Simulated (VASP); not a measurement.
Crystal: ZnCu2GeTe4.

```xyz
8
Lattice="-3.0466 3.0466 6.0336 3.0466 -3.0466 6.0336 3.0466 3.0466 -6.0336" Properties=species:S:1:pos:R:3 pbc="T T T"
Te    1.5157    1.5157    7.6413
Te    1.5157   -1.5157    4.4259
Te   -1.5157    1.5157    4.4259
Te    1.5310    1.5310    1.6077
Ge    0.0000    0.0000    6.0336
Zn    0.0000    0.0000    0.0000
Cu    3.0466    0.0000    3.0168
Cu    0.0000    3.0466    3.0168
```

The cell comes from a database or a generator and needn't be the stable form of this composition.

Base run:

- Program: VASP 6.6.1
- Functional: revPBE
- Potentials or basis: VASP PAW PBE potentials, release 64 (Te, Ge_d, Zn, Cu)
- Cutoff: 520 eV
- k mesh: 6 × 6 × 6
- Occupations: fermi-dirac, width 0.05 eV
- Spin: no spin polarisation

Its results: pressure 1.5 GPa; largest force 0.031 eV/Å.

Q: The run is repeated on the same cell with these changes: functional from revPBE to PBE; occupations from fermi-dirac, width 0.05 eV to gaussian, width 0.011 eV. What comes out?

A: Pressure 0.2 GPa; largest force 0.014 eV/Å.

Caveats: the PAW data sets were made with another functional, which shifts forces and pressure a little (some runs).

Wall time of the runs with 8 atoms in the input: PBE single point, 5.4 min; revPBE band structure, 17 min. They ran on one MPI rank of AMD EPYC 9R45 (Zen 5). Launch command: `mpirun -np 1 vasp_std > vasp.out`. This isn't a like-for-like benchmark. The hosts were shared with other jobs.
